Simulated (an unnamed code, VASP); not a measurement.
# Cross-check of Al2O3 (amorphous Al2O3) between VASP and the unnamed code

Wanted: the spread between two codes on one cell, functional and k mesh. Of the first pair: The structure shown is the start of the unnamed-code relaxation below; VASP solves that cell, so the two are compared at the walk's first step.

Main program and level: unnamed code; plane waves, with VASP 6.6.1 beside it; RPBE.

## Step 1: Starting point

The cell holds 155 atoms: 62 Al and 93 O. Its edges and angles: a = 11.819 Å, b = 11.819 Å, c = 11.819 Å, α = 90.0°, β = 90.0°, γ = 90.0°. As first built, before any earlier steps moved the atoms or strained the cell (in the runner's words): 155 atoms (62 Al, 93 O) placed at random at 3.18 g/cm^3, melted at 5000 K for 10 ps at fixed volume with the Morse and Coulomb pair potential with partial charges (Pedone, Malavasi, Menziani, Cormack and Segre, J. Phys. Chem. B 110, 11780 (2006)). Quenched from 5000 K to 300 K at 20 K/ps and fixed volume, held 5 ps, then minimised at fixed cell.

## Step 2: unnamed code: relaxation, RPBE

The unnamed code runs on its default PAW (the set named soft_2) files.

The two programs are compared at the cell with which this relaxation starts, whose forces are those of its first step.

input.yaml

```yaml
crystal:
  lattice:
    - [11.8191, 0.0, 0.0]
    - [0.0, 11.8191, 0.0]
    - [0.0, 0.0, 11.8191]
  atoms:
    - { symbol: Al, position: [0.67918, 0.3171, 0.46743] }
    - { symbol: Al, position: [0.21072, 0.25671, 0.51575] }
    - { symbol: Al, position: [0.1514, 0.38633, 0.18757] }
    - { symbol: Al, position: [0.03983, 0.69726, 0.44355] }
    - { symbol: Al, position: [0.44248, 0.62267, 0.18717] }
    - { symbol: Al, position: [0.35379, 0.89026, 0.14011] }
    - { symbol: Al, position: [0.18476, 0.18434, 0.76044] }
    - { symbol: Al, position: [0.93682, 0.5434, 0.25112] }
    - { symbol: Al, position: [0.61459, 0.41372, 0.26538] }
    - { symbol: Al, position: [0.82416, 0.76606, 0.84] }
    - { symbol: Al, position: [0.82856, 0.81078, 0.09937] }
    - { symbol: Al, position: [0.90528, 0.32526, 0.57652] }
    - { symbol: Al, position: [0.98404, 0.21573, 0.0678] }
    - { symbol: Al, position: [0.36061, 0.37804, 0.36848] }
    - { symbol: Al, position: [0.43793, 0.58401, 0.69771] }
    - { symbol: Al, position: [0.78982, 0.35789, 0.04527] }
    - { symbol: Al, position: [0.01936, 0.31783, 0.36614] }
    - { symbol: Al, position: [0.92559, 0.08274, 0.69254] }
    - { symbol: Al, position: [0.91608, 0.57952, 0.96454] }
    - { symbol: Al, position: [0.4604, 0.16045, 0.4854] }
    - { symbol: Al, position: [0.69049, 0.67095, 0.63275] }
    - { symbol: Al, position: [0.53892, 0.58129, 0.4472] }
    - { symbol: Al, position: [0.78655, 0.20251, 0.25954] }
    - { symbol: Al, position: [0.53275, 0.43301, 0.01338] }
    - { symbol: Al, position: [0.06448, 0.82002, 0.69427] }
    - { symbol: Al, position: [0.87082, 0.11225, 0.4558] }
    - { symbol: Al, position: [0.12005, 0.48437, 0.55553] }
    - { symbol: Al, position: [0.57462, 0.8263, 0.06556] }
    - { symbol: Al, position: [0.329, 0.78865, 0.58811] }
    - { symbol: Al, position: [0.70769, 0.06723, 0.61584] }
[... 119 atom lines left out ...]
    - { symbol: O, position: [0.01849, 0.0784, 0.02008] }
    - { symbol: O, position: [0.35912, 0.89419, 0.28817] }
    - { symbol: O, position: [0.81674, 0.58986, 0.60321] }
    - { symbol: O, position: [0.55952, 0.16995, 0.12959] }
    - { symbol: O, position: [0.77526, 0.71339, 0.20763] }
    - { symbol: O, position: [0.94513, 0.88384, 0.1671] }
kpoints:
  mp_grid: { grid: [1, 1, 1] }
hamiltonian:
  xc: rpbe
scf:
  occupations: { method: fixed }
output:
  forces: true
relax:
  f_tol: 0.05
  max_steps: 120
```

On the command line:

```
$ dft run input.yaml --threads 4 --pin off --max-ram 8192MiB --backend cpu --events-out ev --progress --plain --runs-dir out
```

Numbers of over 12 decimals in the logs are rounded to 6 here.

Log:

```text
Engine: dft, x86_64-unknown-linux-gnu
Pseudopotentials: kind: paw
Pseudopotential: Al, paw, valence charge 3, recommended cutoff 420 eV (normal), Al.paw
Pseudopotential: O, paw, valence charge 6, recommended cutoff 420 eV (normal), O.paw
Functional definition: RPBE
  parameter kappa = 0.804
  parameter beta = 0.066725
  exchange = rpbe_x(kappa = kappa, mu = beta*pi^2/3)
  correlation = pbe_c(beta = beta)
Crystal: 155 atoms, lattice volume = 1651.023 Å³
Basis set: ecut = 420 eV, 32423 PW (Γ), exchange–correlation on 160×160×160 points (8 copies of the dense FFT grid, shifted against one another)
Bands: 527, of which v1, the nominal top of the filled ones, is band 372 counted from 1 (371 counted from 0)
Symmetry: 1 space group operations
Space group: P1 (ITA 1), of the structure as read, at distance tolerance 1.2e-4 Å
k-points: 1
Non-local potential: Al, projectors of the file, l = 0: 2, l = 1: 2, l = 2: 1
Non-local potential: O, projectors of the file, l = 0: 2, l = 1: 2, l = 2: 1
PAW form: soft (Blöchl's): semilocal exchange-correlation on the pseudo side does not see the compensation charge
PAW frozen core: Al, regenerated for the run's functional, and the local potential with it (the file was generated under x = pbe(κ = 0.804, μ = 0.219515), c = pbe(β = 0.066725))
PAW frozen core: O, regenerated for the run's functional, and the local potential with it (the file was generated under x = pbe(κ = 0.804, μ = 0.219515), c = pbe(β = 0.066725))
PAW one-centre angular grid: Al, 110 points (default); XC on 64 Gauss nodes
PAW one-centre angular grid: O, 110 points (default); XC on 64 Gauss nodes
Initial density: superposition of atomic densities (neutral atoms: chi_scale 0, normalization atom), corrected by the library's trained network
Initial wavefunctions: pseudopotential atomic-orbital guess
Functional: x = rpbe, c = pbe(β = 0.066725)
SCF iter   1: F=—  HF=-86645.015803 eV  |F-HF|=—  |Δ(HF+E_count)|=         —  Δρ=4.84e-3  dr2=4.48e-1  ethr=1.77e-3  ⟨swp⟩=5.0  Hψ=1693  notcnv=0  defer=151
preconditioner: auto → Resta (q_TF=auto, 2.389 Å⁻¹)  ε∞=3.4  [insulator: Δε(μ)=3.806 eV  Ē_g=16.164 eV  n_scr=388 (ndim 8)  ℏωp=24.9 eV  f_vac=0.026  ε∞_Penn≈3.4]
SCF iter   2: F=—  HF=-86644.931902 eV  |F-HF|=—  |Δ(HF+E_count)|=   8.39e-2  Δρ=2.36e-3  dr2=5.63e-2  ethr=6.02e-5  ⟨swp⟩=2.0  Hψ=770  notcnv=0  defer=153
SCF iter   3: F=—  HF=-86644.935983 eV  |F-HF|=—  |Δ(HF+E_count)|=   4.08e-3  Δρ=9.81e-4  dr2=1.70e-2  ethr=7.56e-6  ⟨swp⟩=3.0  Hψ=673  notcnv=0  defer=114
automatic band count: iteration 3 solves 488 bands in place of 527: the levels show a gap, and the empty bands left out lie too high to hold charge; the band table lists the bands solved (type scf.n_extra_bands for more)
SCF iter   4: F=—  HF=-86644.938649 eV  |F-HF|=—  |Δ(HF+E_count)|=   2.67e-3  Δρ=2.54e-4  dr2=9.68e-4  ethr=2.29e-6  ⟨swp⟩=3.0  Hψ=643  notcnv=0  defer=114
SCF iter   5: F=—  HF=-86644.939156 eV  |F-HF|=—  |Δ(HF+E_count)|=   5.07e-4  Δρ=1.46e-4  dr2=3.03e-4  ethr=1.30e-7  ⟨swp⟩=2.0  Hψ=750  notcnv=0  defer=114
SCF iter   6: F=—  HF=-86644.939324 eV  |F-HF|=—  |Δ(HF+E_count)|=   1.68e-4  Δρ=2.81e-5  dr2=1.65e-5  ethr=4.08e-8  ⟨swp⟩=2.0  Hψ=671  notcnv=0  defer=114
SCF iter   7: F=-86644.939354 eV  HF=-86644.939356 eV  |F-HF|=2.05e-6  |Δ(HF+E_count)|=   3.20e-5  Δρ=2.23e-5  dr2=6.59e-6  ethr=2.22e-9  ⟨swp⟩=3.0  Hψ=1181  notcnv=0
SCF 1 converged in 7 iterations: F = -86644.939354 eV  dr2 = 6.59e-6
  greatest PAW one-centre occupation: 0.867 electrons in one spin orbital (limit 2), on the O atom at site 131 (counted from 0), in its partial waves of l = 0
relax step   1: F+E_penalty+E_count = -86644.93935373 eV  Δ(F+E_penalty+E_count) = +0.000e0 eV  max|allowed force component| = 1.675e0 eV/Å  Δτ_max = 0.0000 Å  (7 SCF iters, dr2 threshold 6.25e-5 eV, accepted)
Initial density: handed on by an earlier stage of this run
Initial wavefunctions: those handed on with the density
iter 1 solved again at ethr=6.32e-5 eV; its pass at ethr=3.10e-3 eV (dr2=4.71e-1 eV) is discarded
SCF iter   1: F=—  HF=-86646.829672 eV  |F-HF|=—  |Δ(HF+E_count)|=         —  Δρ=4.97e-3  dr2=4.74e-1  ethr=6.32e-5  ⟨swp⟩=2.0  Hψ=1316  notcnv=0  defer=114
automatic band count: iteration 1 solves 488 bands in place of 527: the levels show a gap, and the empty bands left out lie too high to hold charge; the band table lists the bands solved (type scf.n_extra_bands for more)
preconditioner: auto → Resta (q_TF=auto, 2.389 Å⁻¹)  ε∞=3.6  [insulator: Δε(μ)=3.719 eV  Ē_g=15.369 eV  n_scr=388 (ndim 8)  ℏωp=24.9 eV  f_vac=0.027  ε∞_Penn≈3.6]
SCF iter   2: F=—  HF=-86646.714126 eV  |F-HF|=—  |Δ(HF+E_count)|=   1.16e-1  Δρ=2.54e-3  dr2=1.26e-1  ethr=6.32e-5  ⟨swp⟩=3.0  Hψ=672  notcnv=0  defer=114
[...]
- { symbol: Al, position: [0.855438, 0.851277, 0.542721] }
    - { symbol: Al, position: [0.693159, 0.191525, 0.843997] }
    - { symbol: Al, position: [0.153912, 0.595445, 0.811421] }
    - { symbol: Al, position: [0.476371, 0.206005, 0.232649] }
    - { symbol: Al, position: [0.175965, 0.630255, 0.124981] }
    - { symbol: Al, position: [0.716783, 0.767164, 0.335875] }
    - { symbol: Al, position: [0.101412, 0.077734, 0.370349] }
    - { symbol: Al, position: [0.294679, 0.618603, 0.390577] }
    - { symbol: Al, position: [0.308878, 0.495954, 0.981348] }
    - { symbol: Al, position: [0.216520, 0.126298, 0.158087] }
    - { symbol: Al, position: [0.455323, 0.828034, 0.363845] }
    - { symbol: Al, position: [0.191176, 0.787952, 0.944968] }
    - { symbol: Al, position: [0.624030, 0.017242, 0.365432] }
    - { symbol: Al, position: [0.501706, 0.946299, 0.615114] }
    - { symbol: O, position: [0.621894, 0.452620, 0.430154] }
    - { symbol: O, position: [0.348681, 0.249138, 0.454350] }
    - { symbol: O, position: [0.607705, 0.992487, 0.717884] }
    - { symbol: O, position: [0.843030, 1.000131, 0.577309] }
    - { symbol: O, position: [0.230960, 0.398096, 0.319720] }
    - { symbol: O, position: [0.905760, 0.217131, 0.346739] }
    - { symbol: O, position: [0.743166, 0.180725, 0.519999] }
    - { symbol: O, position: [0.231502, 0.389388, 0.592411] }
    - { symbol: O, position: [0.725332, 0.812663, 0.593442] }
    - { symbol: O, position: [0.456282, 0.679961, 0.350956] }
    - { symbol: O, position: [0.268653, 0.761076, 0.445020] }
    - { symbol: O, position: [0.973270, 0.013451, 0.400753] }
    - { symbol: O, position: [0.683992, 0.654737, 0.428194] }
    - { symbol: O, position: [0.747880, 0.315082, 0.908244] }
    - { symbol: O, position: [0.180813, 0.150164, 0.616431] }
    - { symbol: O, position: [0.640855, 0.673024, 0.032907] }
    - { symbol: O, position: [0.782206, 0.131944, 0.740525] }
    - { symbol: O, position: [0.00697946, 0.955333, 0.736022] }
    - { symbol: O, position: [0.139884, 0.333761, 0.795276] }
    - { symbol: O, position: [0.841446, 0.508018, 0.079995] }
    - { symbol: O, position: [0.577413, 0.562676, 0.228095] }
    - { symbol: O, position: [0.274445, 0.503438, 0.830172] }
    - { symbol: O, position: [0.698794, 0.692782, 0.782746] }
    - { symbol: O, position: [0.283998, 0.622738, 0.235662] }
[...]
- { symbol: O, position: [0.996508, 0.786495, 0.551748] }
    - { symbol: O, position: [0.940300, 0.721976, 0.749662] }
    - { symbol: O, position: [0.017944, 0.071210, 0.021389] }
    - { symbol: O, position: [0.343927, 0.892380, 0.279708] }
    - { symbol: O, position: [0.818716, 0.586889, 0.595382] }
    - { symbol: O, position: [0.578147, 0.175953, 0.131099] }
    - { symbol: O, position: [0.777151, 0.713396, 0.205315] }
    - { symbol: O, position: [0.943745, 0.890189, 0.161034] }
```

Run time: 86 s. Hardware: 4 threads of Intel Xeon 6975P-C (Granite Rapids), shared host; peak memory 2.2 GiB.

## Step 3: VASP: single point, RPBE, start cell, pair 1

The same cell, functional and mesh now go to VASP, with its own data sets.

Lines of VASP's logs that name or quote its potential files are left out.

INCAR

```
SYSTEM = Al2O3
PREC = Accurate
ENCUT = 520
EDIFF = 1E-06
NELM = 120
ISMEAR = 0
SIGMA = 0.01
LREAL = Auto
ALGO = Normal
GGA = RP
NBANDS = 480
LORBIT = 11
LWAVE = .FALSE.
LCHARG = .FALSE.
ISIF = 2
LASPH = .TRUE.
GGA_COMPAT = .FALSE.
EFERMI = MIDGAP
```

POSCAR

```
Al2O3
1.0
   11.8191000000      0.0000000000      0.0000000000
    0.0000000000     11.8191000000      0.0000000000
    0.0000000000      0.0000000000     11.8191000000
Al O
62 93
Direct
    0.6791803098      0.3170969025      0.4674298381
    0.2107182442      0.2567115939      0.5157499302
    0.1513990067      0.3863322926      0.1875692735
    0.0398338283      0.6972612128      0.4435532316
    0.4424786997      0.6226700849      0.1871716121
    0.3537917439      0.8902623719      0.1401121913
    0.1847602609      0.1843372169      0.7604386121
    0.9368226007      0.5434000897      0.2511189515
    0.6145899434      0.4137201648      0.2653839971
    0.8241575078      0.7660566371      0.8399962772
    0.8285571659      0.8107808547      0.0993730487
    0.9052804359      0.3252616527      0.5765159784
    0.9840427782      0.2157270858      0.0677970404
    0.3606112141      0.3780406292      0.3684798335
    0.4379267457      0.5840123190      0.6977096395
    0.7898232522      0.3578868103      0.0452741749
    0.0193584960      0.3178329991      0.3661361694
    0.9255865506      0.0827389564      0.6925400411
    0.9160765202      0.5795195912      0.9645404472
    0.4603988459      0.1604521495      0.4854007496
    0.6904925079      0.6709478725      0.6327469943
    0.5389158227      0.5812879153      0.4471998714
    0.7865488912      0.2025111895      0.2595375282
    0.5327478404      0.4330109738      0.0133766530
    0.0644803750      0.8200201369      0.6942660609
    0.8708192671      0.1122505098      0.4557961266
    0.1200514422      0.4843685221      0.5555329932
    0.5746207410      0.8262981107      0.0655633678
    0.3290013622      0.7886471897      0.5881073855
    0.7076934792      0.0672301613      0.6158421538
[... 119 atom lines left out ...]
    0.0184870252      0.0783985244      0.0200776709
    0.3591220990      0.8941882208      0.2881691499
    0.8167373150      0.5898587879      0.6032100583
    0.5595180682      0.1699537190      0.1295868552
    0.7752620758      0.7133876522      0.2076300226
    0.9451311860      0.8838405632      0.1671024020
```

KPOINTS

```
Automatic mesh
0
Gamma
1 1 1
0 0 0
```

Potentials, in the order of the species: Al and O (PBE family, release 64).

On the command line:

```
$ export OMP_NUM_THREADS=3
$ mpirun -np 1 vasp_gam
```

Log:

```text
[banner, memory and clock lines left out]
running    1 mpi-ranks, on    1 nodes
[...]
Offloading initialized ...    1 GPUs detected
[...]
|                                                                             |
|               ----> ADVICE to this user running VASP <----                  |
|                                                                             |
|     You enforced a specific xc type in the INCAR file but a different       |
|     [... a line on the potential file left out ...]
|     I HOPE YOU KNOW WHAT YOU ARE DOING!                                     |
|                                                                             |

 LDA part: xc-table for (Slater+PW92), standard interpolation
 POSCAR, INCAR and KPOINTS ok, starting setup
[...]
entering main loop
       N       E                     dE             d eps       ncg     rms          rms(c)
DAV:   1     0.640064583690E+04    0.64006E+04   -0.43894E+05   976   0.153E+03
DAV:   2    -0.691618532854E+03   -0.70923E+04   -0.68534E+04  1176   0.365E+02
DAV:   3    -0.123528799769E+04   -0.54367E+03   -0.53995E+03  1136   0.106E+02
DAV:   4    -0.124494654161E+04   -0.96585E+01   -0.96206E+01  1144   0.156E+01
[...]
DAV:  16    -0.108207314498E+04    0.85372E-06   -0.15647E-04  1080   0.369E-02    0.138E-02
DAV:  17    -0.108207314785E+04   -0.28775E-05   -0.90695E-05  1152   0.192E-02    0.114E-02
DAV:  18    -0.108207314755E+04    0.30053E-06   -0.81072E-06  1104   0.518E-03
   1 F= -.10820731E+04 E0= -.10820731E+04  d E =0.000000E+00
```

[end of part 1 of 2]

[Lines on the potential files, build, host, timing and source positions are cut from VASP's logs without a mark.]

[Logs are printed without paths, hosts, clocks, repeated set-up lines and the standing remarks that a program may print on its own settings, such as how far it seeks lower states.]

[Hosts, paths, dates, database ids (printed as entryN), source tags and the programs' standing remarks are cut or masked in the printed files.]

[VASP runs that did not converge can be left out without a line of their own.]
